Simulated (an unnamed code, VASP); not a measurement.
# ZrO2: VASP beside the unnamed code

Aim: how closely do two programs agree when they are given the same cell, functional and k mesh? The cell is taken from a series of runs on this material, whose earlier steps may have relaxed, scaled, displaced or heated it; both programs get it as it stands.

Calculated with the unnamed code; plane waves, with VASP 6.6.1 beside it; PBE.

## Step 1: Starting point

It takes space group P2_1/c (No. 14, monoclinic). Conventional cell: a = 5.146 Å, b = 5.208 Å, c = 5.315 Å, α = 90.00°, β = 99.25°, γ = 90.00°. Nearest to Zr lie 7 O at 2.05 to 2.27 Å. Nearest to O lie 3 Zr at 2.05 to 2.16 Å. Nearest to O lie 4 Zr at 2.15 to 2.27 Å. Farther neighbours and most contacts between anions are not listed.

## Step 2: unnamed code: dielectric response, PBE

The unnamed code runs on its PAW soft_1 files.

The response to a field tests empty states and converges slowly with the mesh.

Input file input.yaml:

```yaml
crystal:
  lattice:
    - [5.1462, 0.0, 0.0]
    - [0.0, 5.2082, 0.0]
    - [-0.8543355407, 0.0, 5.2463940982]
  atoms:
    - { symbol: Zr, position: [0.2754, 0.0395, 0.2083] }
    - { symbol: Zr, position: [0.7246, 0.5395, 0.2917] }
    - { symbol: Zr, position: [0.7246, 0.9605, 0.7917] }
    - { symbol: Zr, position: [0.2754, 0.4605, 0.7083] }
    - { symbol: O, position: [0.07, 0.3317, 0.3447] }
    - { symbol: O, position: [0.93, 0.8317, 0.1553] }
    - { symbol: O, position: [0.93, 0.6683, 0.6553] }
    - { symbol: O, position: [0.07, 0.1683, 0.8447] }
    - { symbol: O, position: [0.4496, 0.7569, 0.4792] }
    - { symbol: O, position: [0.5504, 0.2569, 0.0208] }
    - { symbol: O, position: [0.5504, 0.2431, 0.5208] }
    - { symbol: O, position: [0.4496, 0.7431, 0.9792] }
kpoints:
  mp_grid: { grid: [4, 4, 4] }
hamiltonian:
  xc: pbe
  pseudopotentials: { kind: paw, paw: { folder: soft_1 } }
scf:
  occupations: { method: fixed }
dielectric: {}
```

Launch:

```console
$ dft run input.yaml --threads 3 --pin off --max-ram 92160MiB --backend cuda --events-out ev --progress --plain --runs-dir out --devices 1 --max-vram 13GiB
```

Numbers of over 12 decimals in the logs are rounded to 6 here.

Log:

```text
GPUs: using 1 of 1 available (devices: 1).
Engine: dft, x86_64-unknown-linux-gnu
Pseudopotentials: kind: paw
Pseudopotential: Zr, paw, valence charge 12, recommended cutoff 420 eV (normal), soft_1/Zr.paw
Pseudopotential: O, paw, valence charge 6, recommended cutoff 420 eV (normal), soft_1/O.paw
Functional definition: PBE
  parameter kappa = 0.804
  parameter beta = 0.066725
  exchange = pbe_x(kappa = kappa, mu = beta*pi^2/3)
  correlation = pbe_c(beta = beta)
device memory: the entry about to start is reckoned to put 2.7 GiB on a device that reports 42.9 GiB free (of which the cap on the GPU budget leaves the run 13.0 GiB)
GPU FFT provider: cuFFT
GPU libraries: cuBLAS 13.8.2, cuFFT 12.4.0, cuSOLVER 12.3.4
Crystal: 12 atoms, lattice volume = 140.616 Å³
Basis set: ecut = 420 eV, 2751 PW (Γ), exchange–correlation on 72×72×72 points (8 copies of the dense FFT grid, shifted against one another)
Bands: 60, of which v1, the nominal top of the filled ones, is band 48 counted from 1 (47 counted from 0)
Symmetry: 4 space group operations
k-points: 36 of 64 (irreducible under 1 space group operation, time reversal used)
Non-local potential: Zr, projectors of the file, l = 0: 3, l = 1: 2, l = 2: 2, l = 3: 1
Non-local potential: O, projectors of the file, l = 0: 2, l = 1: 2, l = 2: 1
PAW form: soft (Blöchl's): semilocal exchange-correlation on the pseudo side does not see the compensation charge
PAW one-centre angular grid: Zr, 590 points (default); XC on 64 Gauss nodes
PAW one-centre angular grid: O, 110 points (default); XC on 64 Gauss nodes
Initial density: superposition of atomic densities (chi_scale 0.1, normalization cell, long waves kept (reshape's long-wave potential 0.02 eV rms))
Initial wavefunctions: pseudopotential atomic-orbital guess
GPU buffer pool allocated for 46656 grid points (all kernels)
GPU transforms: local potential and band sums: pruned to the plane-wave sphere, on 36×36×36
Functional: x = pbe(κ = 0.804, μ = 0.219515), c = pbe(β = 0.066725)
SCF iter   1: F=—  HF=-21296.696190 eV  |F-HF|=—  |Δ(HF+E_count)|=         —  Δρ=5.71e-2  dr2=4.53e0  ethr=3.10e-3  ⟨swp⟩=3.6  Hψ=7187  notcnv=0  defer=285
preconditioner: auto → Resta (q_TF=auto, 2.560 Å⁻¹)  ε∞=4.0  [insulator: Δε(μ)=3.741 eV  Ē_g=16.858 eV  n_scr=34 (ndim 8)  ℏωp=29.4 eV  f_vac=0.000  ε∞_Penn≈4.0]
SCF iter   2: F=—  HF=-21296.262046 eV  |F-HF|=—  |Δ(HF+E_count)|=   4.34e-1  Δρ=3.30e-2  dr2=1.25e0  ethr=3.10e-3  ⟨swp⟩=2.1  Hψ=3361  notcnv=0  defer=333
SCF iter   3: F=—  HF=-21296.242332 eV  |F-HF|=—  |Δ(HF+E_count)|=   1.97e-2  Δρ=1.57e-2  dr2=4.27e-1  ethr=1.30e-3  ⟨swp⟩=2.0  Hψ=2908  notcnv=0  defer=338
SCF iter   4: F=—  HF=-21296.197171 eV  |F-HF|=—  |Δ(HF+E_count)|=   4.52e-2  Δρ=3.51e-3  dr2=1.52e-2  ethr=4.44e-4  ⟨swp⟩=2.0  Hψ=3421  notcnv=0  defer=359
SCF iter   5: F=—  HF=-21296.211417 eV  |F-HF|=—  |Δ(HF+E_count)|=   1.42e-2  Δρ=2.42e-3  dr2=6.81e-3  ethr=1.59e-5  ⟨swp⟩=2.9  Hψ=3302  notcnv=0  defer=360
SCF iter   6: F=—  HF=-21296.210850 eV  |F-HF|=—  |Δ(HF+E_count)|=   5.68e-4  Δρ=5.43e-4  dr2=3.77e-4  ethr=7.09e-6  ⟨swp⟩=2.0  Hψ=3193  notcnv=0  defer=360
SCF iter   7: F=—  HF=-21296.211230 eV  |F-HF|=—  |Δ(HF+E_count)|=   3.81e-4  Δρ=1.15e-4  dr2=1.68e-5  ethr=3.92e-7  ⟨swp⟩=2.2  Hψ=3208  notcnv=0  defer=359
SCF iter   8: F=—  HF=-21296.211588 eV  |F-HF|=—  |Δ(HF+E_count)|=   3.58e-4  Δρ=2.21e-5  dr2=6.88e-7  ethr=1.75e-8  ⟨swp⟩=2.1  Hψ=3187  notcnv=0  defer=213
SCF iter   9: F=—  HF=-21296.211589 eV  |F-HF|=—  |Δ(HF+E_count)|=   1.24e-6  Δρ=4.66e-6  dr2=2.72e-8  ethr=7.17e-10  ⟨swp⟩=2.2  Hψ=3469  notcnv=0  defer=214
SCF iter  10: F=—  HF=-21296.211589 eV  |F-HF|=—  |Δ(HF+E_count)|=   2.23e-8  Δρ=1.06e-6  dr2=1.37e-9  ethr=2.83e-11  ⟨swp⟩=2.1  Hψ=3463  notcnv=0  defer=214
SCF iter  11: F=-21296.211589 eV  HF=-21296.211589 eV  |F-HF|=8.73e-11  |Δ(HF+E_count)|=   1.92e-9  Δρ=2.27e-7  dr2=7.73e-11  ethr=1.00e-12  ⟨swp⟩=10.8  Hψ=9308  notcnv=0
SCF 1 converged in 11 iterations: F = -21296.211589 eV  dr2 = 7.73e-11
  greatest PAW one-centre occupation: 0.997 electrons in one spin orbital (limit 2), on the Zr atom at site 3 (counted from 0), in its partial waves of l = 0
the response reads at least the filled bands of the reference SCF and the lowest empty band at each k-point, and that SCF's band table does not vouch for those bands. The notice of the band table in this run's record says why
device memory: the entry about to start is reckoned to put 0.7 GiB on a device that reports 42.7 GiB free (of which the cap on the GPU budget leaves the run 12.9 GiB)
NSCF: frozen V_eff on 1 k-points
device memory: the entry about to start is reckoned to put 0.7 GiB on a device that reports 42.7 GiB free (of which the cap on the GPU budget leaves the run 12.9 GiB)
NSCF: frozen V_eff on 1 k-points
device memory: the entry about to start is reckoned to put 0.1 GiB (of the 0.2 GiB reckoned in all, the device holds 0.1 GiB already) on a device that reports 42.7 GiB free (of which the cap on the GPU budget leaves the run 12.9 GiB)
device memory: the entry about to start is reckoned to put 2.2 GiB (of the 2.4 GiB reckoned in all, the device holds 0.1 GiB already) on a device that reports 43.3 GiB free (of which the cap on the GPU budget leaves the run 12.9 GiB)
DFPT response loops at Γ: preconditioner auto → Resta (q_TF=auto, 2.560 Å⁻¹)  ε∞=4.0 (no band partly filled); β = 1.00, the filter's whole step (`scf.mixing.beta` (0.50) is not read by the response loops at its default; to damp them type it under 1.00, their step now; it binds the ground state too); Broyden in place of MSR1
── the response to a field inside a basis, on 4×4×4 k-points: an SCF that follows is theirs, and a resumed run solves both again ──
device memory: the entry about to start is reckoned to put 0.4 GiB on a device that reports 47.0 GiB free (of which the cap on the GPU budget leaves the run 12.9 GiB)
GPU FFT provider: cuFFT
GPU libraries: cuBLAS 13.8.2, cuFFT 12.4.0, cuSOLVER 12.3.4
Bands: 49, of which v1, the nominal top of the filled ones, is band 48 counted from 1 (47 counted from 0)
k-points: 16 of 64
Initial density: handed on by an earlier stage of this run
Initial wavefunctions: pseudopotential atomic-orbital guess (no wavefunctions were taken with the density)
GPU buffer pool allocated for 46656 grid points (all kernels)
GPU transforms: band sums: pruned to the plane-wave sphere, on 36×36×36
Eigensolver: Dense (16 Hₖ)
SCF iter   1: F=—  HF=-21296.054563 eV  |F-HF|=—  |Δ(HF+E_count)|=         —  Δρ=6.11e-4  dr2=1.26e-4  ethr=1.00e-1
preconditioner: auto → Resta (q_TF=auto, 2.560 Å⁻¹)  ε∞=4.6  [insulator: Δε(μ)=3.897 eV  Ē_g=15.385 eV  n_scr=34 (ndim 8)  ℏωp=29.4 eV  f_vac=0.027  ε∞_Penn≈4.6]
SCF iter   2: F=—  HF=-21296.054638 eV  |F-HF|=—  |Δ(HF+E_count)|=   7.54e-5  Δρ=3.06e-4  dr2=4.30e-5  ethr=1.31e-7
SCF iter   3: F=—  HF=-21296.054671 eV  |F-HF|=—  |Δ(HF+E_count)|=   3.28e-5  Δρ=1.26e-4  dr2=8.51e-6  ethr=4.48e-8
SCF iter   4: F=—  HF=-21296.054673 eV  |F-HF|=—  |Δ(HF+E_count)|=   1.70e-6  Δρ=1.50e-5  dr2=2.03e-7  ethr=8.86e-9
SCF iter   5: F=-21296.054673 eV  HF=-21296.054673 eV  |F-HF|=1.76e-8  |Δ(HF+E_count)|=   2.14e-7  Δρ=5.85e-6  dr2=3.92e-8  ethr=2.11e-10
SCF 1 converged in 5 iterations: F = -21296.054673 eV  dr2 = 3.92e-8
device memory: the entry about to start is reckoned to put 0.1 GiB (of the 0.1 GiB reckoned in all, the device holds 0.1 GiB already) on a device that reports 46.9 GiB free (of which the cap on the GPU budget leaves the run 12.8 GiB)
device memory: the entry about to start is reckoned to put 2.1 GiB on a device that reports 46.8 GiB free (of which the cap on the GPU budget leaves the run 12.7 GiB)
DFPT response loops at Γ: preconditioner auto → Resta (q_TF=auto, 2.560 Å⁻¹)  ε∞=3.9 (no band partly filled); β = 1.00, the filter's whole step (`scf.mixing.beta` (0.50) is not read by the response loops at its default; to damp them type it under 1.00, their step now; it binds the ground state too); Broyden in place of MSR1
SCF converged after 11 iterations
Free energy (F): -21296.211589 eV
Harris-Foulkes:  -21296.211589 eV  (|F-HF|=8.73e-11)
Internal energy: -21296.211589 eV  (E = F + TS)
E sigma→0 (E₀):  -21296.211589 eV
Fermi energy:    10.461737 eV
--- Per-component energies (eV) ---
  E_band       = -365.597682
  E_kinetic    = 2625.156060
  E_local      = -4966.005640  (includes V_loc(G=0)·N_el)
  E_nonlocal   = 705.912175
  E_hartree    = 1732.317817
  E_xc         = -1200.602567
  E_vxc        = -1473.833880  (∫ρ·V_xc dr)
  E_paw        = -13155.151545  (= ΣΔE_a)
  E_vpaw       = -721.468273  (= ΣTr[D̂ρ^β])
  E_aug_tail   = 0.006132  (compensation charges beyond the density's cutoff)
  E_ewald      = -7037.844022
  E_smearing   = -0.000000  (= −TS)
  E_closure    = 0.000000  (closes the sum)
  Σ components = -21296.211589   (vs F -21296.211589, Δ=0.00e0)
--- Band table (eV; the first three rows and the last of 36) ---
  k-point 0: bands = [... 44 lower, 9.8780, 9.9885, 10.2781, 10.4617, 14.5275, 14.8675, 15.1671, 15.4393, ... 8 higher]
  k-point 1: bands = [... 44 lower, 9.8416, 9.9320, 10.1104, 10.2336, 14.6009, 14.8897, 14.9372, 15.3152, ... 8 higher]
  k-point 2: bands = [... 44 lower, 9.7559, 9.7559, 10.0186, 10.0186, 14.7688, 14.7688, 15.0243, 15.0243, ... 8 higher]
  k-point 35: bands = [... 44 lower, 9.4772, 9.4772, 9.7869, 9.7869, 14.6255, 14.6255, 15.1447, 15.1447, ... 8 higher]
--- Dielectric response (ions clamped): 3 representative field directions + reference, inside a basis on a mesh of 64 k-points (Σ response iterations 15) ---
  ε∞ (high-frequency dielectric tensor):
        5.343624     0.000000     0.158867
        0.000000     5.394439     0.000000
        0.158867     0.000000     4.995853
  Born effective charges Z* (e; rows j = field, columns β = displacement):
    site 0:
         5.56248   -0.42672    0.21131
        -0.18144    5.57017    0.17719
         0.21077    0.38816    4.93664
    site 1:
         5.56248    0.42672    0.21131
         0.18144    5.57017   -0.17719
         0.21077   -0.38816    4.93664
    site 2:
         5.56248   -0.42672    0.21131
        -0.18144    5.57017    0.17719
         0.21077    0.38816    4.93664
    site 3:
         5.56248    0.42672    0.21131
         0.18144    5.57017   -0.17719
         0.21077   -0.38816    4.93664
    site 4:
        -3.07170    1.18592   -0.21410
         1.44277   -2.75138   -0.70451
        -0.18748   -0.74238   -2.31578
    site 5:
        -3.07170   -1.18592   -0.21410
        -1.44277   -2.75138    0.70451
        -0.18748    0.74238   -2.31578
    site 6:
        -3.07170    1.18592   -0.21410
         1.44277   -2.75138   -0.70451
        -0.18748   -0.74238   -2.31578
    site 7:
[...]
site 8:
[...]
site 9:
[...]
-0.21484   -2.81879   -0.41692
        -0.02329   -0.45348   -2.62086
    site 10:
        -2.49078    0.16546    0.00280
         0.21484   -2.81879    0.41692
        -0.02329    0.45348   -2.62086
    site 11:
        -2.49078   -0.16546    0.00280
        -0.21484   -2.81879   -0.41692
        -0.02329   -0.45348   -2.62086
  Z* charge neutrality: 9.198e-3 e pre-enforcement
  solved inside a basis spanned on kpoints, on 4×4×4 k-points, its susceptibility summed on 8×6×6: ε∞ is read to err by 2.1e-2, Z* by 2.2e-2 e (field_mesh: kpoints solves on kpoints); Z* is corrected for what the basis lacks
```

Elapsed: 43 s, on 1 × NVIDIA H100 80GB HBM3 (shared by up to 6 runs) with 3 threads of AMD EPYC 7R13 (Zen 3), shared host; peak memory 2.4 GiB.

In the SCF lines HF is the Harris–Foulkes energy and dr2 the Hartree energy of the density residual, in eV; the loop may stop once dr2 is under the threshold and the program's other checks hold. Hψ counts applications of the Hamiltonian.

[end of part 1 of 2]

[Lines on the potential files, build, host, timing and source positions are cut from VASP's logs without a mark.]

[Logs are printed without paths, hosts, clocks, repeated set-up lines and the standing remarks that a program may print on its own settings, such as how far it seeks lower states.]

[Hosts, paths, dates, database ids (printed as entryN), source tags and the programs' standing remarks are cut or masked in the printed files.]

[VASP runs that did not converge can be left out without a line of their own.]
